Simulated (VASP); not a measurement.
# TiW (Cm) in VASP: notebook

Runs on TiW. Level: LDA. Tasks: single point.

All numbers are computed with VASP 6.6.1; they aren't measurements. Logs are shortened: lines on timing, memory, paths and dates and some standing lists are left out, and cuts for length are marked.

**1. The cell of the first run**

The structure is monoclinic, space group Cm (No. 8). The conventional cell has a = 3.187 Å, b = 4.509 Å, c = 4.468 Å, α = 90.00°, β = 90.00°, γ = 90.00°. Within 3.0 Å of Ti (site symmetry m) lie 5 W at 2.25 to 2.94 Å and 4 Ti at 2.76 Å. W (site symmetry m) has 5 Ti at 2.25 to 2.94 Å and 4 W at 2.76 Å within 3.0 Å.

**2. Single point, LDA (shortest bond scaled by 0.82)**

INCAR

```
PREC = Accurate
ENCUT = 520
EDIFF = 1E-7
ISMEAR = -1
SIGMA = 0.05
LREAL = False
LASPH = True
NELM = 100
ALGO = Normal
ISIF = 2
LWAVE = False
LCHARG = True
LELF = True
LVHAR = True
NBANDS = 20
```

KPOINTS

```
Automatic mesh
0
Gamma
  11 11 7
```

POSCAR

```
TiW
1.0
    1.5937252200     -2.2546343387      0.0000000000
    1.5937252200      2.2546343387      0.0000000000
    0.0000000000      0.0000000000      4.4681168022
Ti W
1 1
Direct
   -0.0450000000     -0.0450000000     -0.0450000000
    0.5450000000      0.5450000000      0.5450000000
```

Potentials or basis: VASP PAW LDA potentials, release 64 (Ti_sv, W_sv).

Started as:

```console
cat potpaw_LDA.64/Ti_sv/POTCAR potpaw_LDA.64/W_sv/POTCAR > POTCAR
mpirun -np 1 vasp_std > vasp.out
```

OUTCAR:

```text
PREC = Accurate
   ENCUT = 520
   EDIFF = 1E-7
   ISMEAR = -1
   LREAL = False
   LASPH = True
   NELM = 100
   ISIF = 2

 ion  position               nearest neighbor table
   1  0.955  0.955  0.955-   2 2.25   2 2.63   2 2.92   2 2.92   2 2.94
   2  0.545  0.545  0.545-   1 2.25   1 2.63   1 2.92   1 2.92   1 2.94

  LATTYP: Found a base centered orthorhombic cell.
 ALAT       =     3.1874504400
 B/A-ratio  =     1.4146945222
 C/A-ratio  =     1.4017839293

  Lattice vectors:

 A1 = (   1.5937252200,  -2.2546343387,   0.0000000000)
 A2 = (   1.5937252200,   2.2546343387,   0.0000000000)
 A3 = (   0.0000000000,   0.0000000000,   4.4681168022)

Analysis of symmetry for initial positions (statically):
=====================================================================
 Subroutine PRICEL returns:
 Original cell was already a primitive cell.

 Routine SETGRP: Setting up the symmetry group for a
 base centered orthorhombic supercell.

 Subroutine GETGRP returns: Found  2 space group operations
 (whereof  2 operations were pure point group operations)
 out of a pool of  8 trial point group operations.

The static configuration has the point symmetry C_1h.

Analysis of symmetry for dynamics (positions and initial velocities):
=====================================================================
 Subroutine PRICEL returns:
 Original cell was already a primitive cell.

 Routine SETGRP: Setting up the symmetry group for a
 base centered orthorhombic supercell.

 Subroutine GETGRP returns: Found  2 space group operations
 (whereof  2 operations were pure point group operations)
 out of a pool of  8 trial point group operations.

The dynamic configuration has the point symmetry C_1h.

 Subroutine INISYM returns: Found  2 space group operations
 (whereof  2 operations are pure point group operations),
 and found     1 'primitive' translations

----------------------------------------------------------------------------------------

                                     Primitive cell

  volume of cell :      32.1103

  direct lattice vectors                    reciprocal lattice vectors
     1.593725220 -2.254634339  0.000000000     0.313730368 -0.221765451  0.000000000
     1.593725220  2.254634339  0.000000000     0.313730368  0.221765451  0.000000000
     0.000000000  0.000000000  4.468116802     0.000000000  0.000000000  0.223807936

  length of vectors
     2.761038949  2.761038949  4.468116802     0.384196120  0.384196120  0.223807936

  position of ions in fractional coordinates (direct lattice)
     0.955000000  0.955000000  0.955000000
     0.545000000  0.545000000  0.545000000

  ion indices of the primitive-cell ions
   primitive index   ion index
                 1           1
                 2           2

----------------------------------------------------------------------------------------

 KPOINTS: Automatic mesh

Automatic generation of k-mesh.
 Grid dimensions read from file:
 generate k-points for:   11   11    7

 Generating k-lattice:

  Cartesian coordinates                     Fractional coordinates (reciprocal lattice)
     0.028520943 -0.020160496  0.000000000     0.090909091  0.000000000  0.000000000
     0.028520943  0.020160496  0.000000000     0.000000000  0.090909091  0.000000000
     0.000000000  0.000000000  0.031972562     0.000000000  0.000000000  0.142857143

  Length of vectors
     0.034926920  0.034926920  0.031972562

  Shift w.r.t. Gamma in fractional coordinates (k-lattice)
     0.000000000  0.000000000  0.000000000

 Subroutine IBZKPT returns following result:
 ===========================================

 Found    234 irreducible k-points:

 Following reciprocal coordinates:
            Coordinates               Weight
  0.000000  0.000000  0.000000      1.000000
  0.090909  0.000000  0.000000      4.000000
  0.181818 -0.000000  0.000000      4.000000
  0.272727  0.000000  0.000000      4.000000
  0.363636 -0.000000  0.000000      4.000000
  0.454545 -0.000000  0.000000      4.000000
[... 16 lines left out ...]
 -0.272727  0.181818  0.000000      4.000000
 -0.181818  0.181818  0.000000      2.000000
 [... further k-points ...]
   k-points           NKPTS =    234   k-points in BZ     NKDIM =    234   number of bands    NBANDS=     20
   number of dos      NEDOS =    301   number of ions     NIONS =      2
   total plane-waves  NPLWV =  20736
   dimension x,y,z NGX =    24 NGY =   24 NGZ =   36
   dimension x,y,z NGXF=    48 NGYF=   48 NGZF=   72
   ions per type =               1   1
   NGX,Y,Z   is equivalent  to a cutoff of  14.45, 14.45, 13.39 a.u.
   NGXF,Y,Z  is equivalent  to a cutoff of  28.90, 28.90, 26.79 a.u.
 SYSTEM =  unknown system
   PREC   = accura    normal or accurate (medium, high low for compatibility)
   ISTART =      0    job   : 0-new  1-cont  2-samecut
   ICHARG =      2    charge: 1-file 2-atom 10-const
   ISPIN  =      1    spin polarized calculation?
   LNONCOLLINEAR =      F non collinear calculations
   LSORBIT =      F    spin-orbit coupling
   LASPH  =      T    aspherical Exc in radial PAW
   ENCUT  =  520.0 eV  38.22 Ry    6.18 a.u.   5.13  5.13  8.31*2*pi/ulx,y,z
   NELM   =    100;   NELMIN=  2; NELMDL= -5     # of ELM steps
   EDIFF  = 0.1E-06   stopping-criterion for ELM
   LREAL  =      F    real-space projection
   EDIFFG = 0.1E-05   stopping-criterion for IOM
   NSW    =      0    number of steps for IOM
   IBRION =     -1    ionic relax: 0-MD 1-quasi-New 2-CG
   NFREE  =      0    steps in history (QN), initial steepest desc. (CG)
   ISIF   =      2    stress and relaxation
   ISYM   =      2    0-nonsym 1-usesym 2-fastsym
   POTIM  = 0.5000    time-step for ionic-motion
   TEBEG  =    0.0;   TEEND  =   0.0 temperature during run
   PSTRESS=    0.0 pullay stress
   NELECT =      26.0000    total number of electrons
   NUPDOWN=      -1.0000    fix difference up-down
   EMIN   =  10.00;   EMAX   =-10.00  energy-range for DOS
   EFERMI =   0.00;   METHOD = LEGACY
   ISMEAR =    -1;   SIGMA  =   0.05  broadening in eV -4-tet -1-fermi 0-gaus
   EFERMI_NEDOS =   21; number of points for ismear=-14 and -15
   IALGO  =     38    algorithm
   IMIX   =      4    mixing-type and parameters
     AMIX     =   0.40;   BMIX     =  1.00
     AMIX_MAG =   1.60;   BMIX_MAG =  1.00
  volume/ion in A,a.u.               =      16.06       108.35
  Fermi-wavevector in a.u.,A,eV,Ry     =   1.525871  2.883479 31.678219  2.328283
  Thomas-Fermi vector in A             =   2.633982
   LORBIT       =      0    0 simple, 1 ext, 2 COOP (PROOUT), +10 PAW based schemes
   GGA     = CA    functional components
   LHFCALC =     F    Hartree Fock is set to
   AEXX    =    0.0000 exact exchange contribution
   IVDW    =     0    specifies the selected vdW correction
   LEPSILON=     F    determine dielectric tensor
   LRPA    =     F    only Hartree local field effects (RPA)
 non-spin polarized calculation
  energy-cutoff  :      520.00
  volume of cell :       32.11
 maximum number of plane-waves:       879
 NGX is ok and might be reduce to    24
   NGX = 11   NGY = 11   NGZ = 17

 number of electron      26.0000001 magnetization

 Free energy of the ion-electron system (eV)
  ---------------------------------------------------
  ext. energy  EPLUGINS =         0.00000000
  ---------------------------------------------------
  free energy    TOTEN  =       -21.85853292 eV

  energy without entropy =      -21.83829726  energy(sigma->0) =      -21.84841509

 E-fermi :   9.6350     XC(G=0): -12.8632

 val. band max:        9.6341366279   @ k =   0.3636   0.2727   0.4286
 cond. band min:       9.6366617262   @ k =  -0.1818  -0.1818   0.2857
 fundamental gap:      0.0025250983
 Fermi energy:         9.6349939379

 k-point     1 :       0.0000    0.0000    0.0000
  band No.  band energies     occupation
      1     -63.3648      2.00000
      2     -45.9711      2.00000
      3     -28.0810      2.00000
      4     -27.5568      2.00000
      5     -27.3129      2.00000
      6     -22.5308      2.00000
[... 12 lines left out ...]
     19      13.4110      0.00000
     20      15.1621      0.00000

 k-point     2 :       0.0909    0.0000    0.0000
  band No.  band energies     occupation
      1     -63.3597      2.00000
      2     -45.9638      2.00000
      3     -28.0722      2.00000
      4     -27.5979      2.00000
      5     -27.3506      2.00000
      6     -22.5310      2.00000
[... 12 lines left out ...]
     19      13.5695      0.00000
     20      15.7796      0.00000

 k-point     3 :       0.1818   -0.0000    0.0000
  band No.  band energies     occupation
      1     -63.3458      2.00000
      2     -45.9441      2.00000
      3     -28.0518      2.00000
      4     -27.7461      2.00000
      5     -27.4062      2.00000
      6     -22.5440      2.00000
[... 12 lines left out ...]
     19      13.6031      0.00000
     20      17.1021      0.00000

 k-point     4 :       0.2727    0.0000    0.0000
  band No.  band energies     occupation
      1     -63.3277      2.00000
      2     -45.9181      2.00000
      3     -28.0667      2.00000
      4     -27.9327      2.00000
      5     -27.4364      2.00000
      6     -22.6533      2.00000
[... 12 lines left out ...]
     19      13.5116      0.00000
     20      18.3724      0.00000

 k-point     5 :       0.3636   -0.0000    0.0000
  band No.  band energies     occupation
      1     -63.3110      2.00000
      2     -45.8942      2.00000
      3     -28.2355      2.00000
      4     -27.9535      2.00000
      5     -27.4522      2.00000
      6     -22.7994      2.00000
[... 12 lines left out ...]
     19      13.7391      0.00000
     20      18.1961      0.00000
[... 353 lines left out ...]
      6     -22.8483      2.00000
[... 12 lines left out ...]
     19      15.4042      0.00000
     20      18.2801      0.00000

 k-point    22 :      -0.3636    0.1818    0.0000
  band No.  band energies     occupation
      1     -63.2995      2.00000
      2     -45.8782      2.00000
      3     -28.1540      2.00000
      4     -27.9404      2.00000
      5     -27.6504      2.00000
      6     -22.7513      2.00000
[... 12 lines left out ...]
     19      14.1595      0.00000
     20      18.8201      0.00000

 k-point    23 :      -0.2727    0.1818    0.0000
  band No.  band energies     occupation
      1     -63.3158      2.00000
      2     -45.9016      2.00000
      3     -28.0168      2.00000
      4     -27.8803      2.00000
      5     -27.6484      2.00000
      6     -22.6012      2.00000
[... 12 lines left out ...]
     19      14.6292      0.00000
     20      17.7729      0.00000

 k-point    24 :      -0.1818    0.1818    0.0000
  band No.  band energies     occupation
      1     -63.3321      2.00000
      2     -45.9249      2.00000
      3     -28.0275      2.00000
      4     -27.6814      2.00000
      5     -27.6401      2.00000
      6     -22.5189      2.00000
[... 12 lines left out ...]
     19      15.0801      0.00000
     20      16.5054      0.00000

 [... further k-points ...]
[... 5 lines left out ...]
  --------------------------------------------------------------------------------------
  -------------------------------------------------------------------------------------
  Total        0.5685370      0.4839285      2.0032147      0.0000000      0.0000000      1.4998193
  in kB       28.3677712     24.1461400     99.9525804      0.0000000      0.0000000     74.8351196
  external PRESSURE =      50.8221639 kB  Pullay stress =       0.0000000 kB

 VOLUME and BASIS-vectors are now :
 -----------------------------------------------------------------------------
  energy-cutoff  :      520.00
  volume of cell :       32.11
      direct lattice vectors                 reciprocal lattice vectors
     1.593725220 -2.254634339  0.000000000     0.313730368 -0.221765451  0.000000000
     1.593725220  2.254634339  0.000000000     0.313730368  0.221765451  0.000000000
     0.000000000  0.000000000  4.468116802     0.000000000  0.000000000  0.223807936

 POSITION                                       TOTAL-FORCE (eV/Angst)
 -----------------------------------------------------------------------------------
      3.04402      0.00000      4.26705         1.737786      0.000000      3.615007
      1.73716      0.00000      2.43512        -1.737786      0.000000     -3.615007
 -----------------------------------------------------------------------------------
    total drift:                                0.000126     -0.000000     -0.000165

  FREE ENERGIE OF THE ION-ELECTRON SYSTEM (eV)
  ---------------------------------------------------
  free  energy   TOTEN  =       -21.8585329220 eV

  energy  without entropy=      -21.8382972633  energy(sigma->0) =      -21.84841509
```

It took 1.9 min on 1 thread of Intel Xeon 6975P-C, shared host; peak memory 0.26 GiB.

What came out:

| Quantity | Value |
| --- | --- |
| Free energy | -21.8585 eV |
| Pressure | 5.1 GPa |
| Largest force | 4.011 eV/Å |
| Band gap on the k mesh | zero (band 13 reaches 10.85 eV, above the bottom of band 14 at 9.12 eV) |

Forces on the atoms (eV/Å):
```
Ti   1.738  0.000  3.615
W   -1.738  0.000 -3.615
```

Stress tensor (GPa, compression positive):
```
 2.84  0.00  7.48
 0.00  2.41  0.00
 7.48  0.00 10.00
```

Caveat: the cell differs from its parent crystal (shortest bond scaled by 0.82); spin-orbit coupling is left out, which moves the levels of the heavy elements; forces of over 1 eV/Å act on the atoms, so gaps and moduli don't describe the material at rest.

**3. Single point, LDA (shortest bond scaled by 0.7)**

INCAR

```
SYSTEM = TiW
PREC = Accurate ; ENCUT = 520
EDIFF = 1E-7 ; ISMEAR = -1
SIGMA = 0.05 ; LREAL = .FALSE.
LASPH = .TRUE. ; NELM = 100
ALGO = Normal ; ISIF = 2
LWAVE = .FALSE. ; LCHARG = .FALSE.
NBANDS = 20
```

KPOINTS

```
regular mesh
0
G
  11 11 7
  0 0 0
```

POSCAR

```
TiW
1.0
    1.5937252200     -2.2546343387      0.0000000000
    1.5937252200      2.2546343387      0.0000000000
    0.0000000000      0.0000000000      4.4681168022
Ti W
1 1
Direct
   -0.0750000000     -0.0750000000     -0.0750000000
    0.5750000000      0.5750000000      0.5750000000
```

Potentials or basis: VASP PAW LDA potentials, release 64 (Ti_sv, W_sv).

Started as:

```console
cat potpaw_LDA.64/Ti_sv/POTCAR potpaw_LDA.64/W_sv/POTCAR > POTCAR
mpirun -np 1 vasp_std > vasp.out
```

Run time: 93 s. Hardware: 1 thread of Intel Xeon 6975P-C, shared host; peak memory 0.26 GiB.

It converged, with:

```
Free energy            : -19.6980 eV
Pressure               : 35.4 GPa
Largest force          : 10.540 eV/Å
Band gap on the k mesh : zero (band 13 reaches 10.94 eV, above the bottom of band 14 at 9.38 eV)
```

Forces in eV/Å, atoms in the order of the input:
```
Ti   4.108  0.000  9.707
W   -4.108  0.000 -9.707
```

Stress tensor (GPa, compression positive):
```
35.30  0.00 26.79
 0.00 14.25  0.00
26.79  0.00 56.56
```

Levels at points of the mesh, in eV from the Fermi level:
```csv
k point,band 9,band 10,band 11,band 12,band 13,band 14,band 15,band 16,band 17,band 18
"(0.00, 0.00, 0.00)",-7.66,-4.69,-3.29,-2.21,-0.34,0.26,2.45,2.73,3.03,4.33
```

Caveat: the cell differs from its parent crystal (shortest bond scaled by 0.7); spin-orbit coupling is left out, which moves the levels of the heavy elements; forces of over 1 eV/Å act on the atoms, so gaps and moduli don't describe the material at rest.
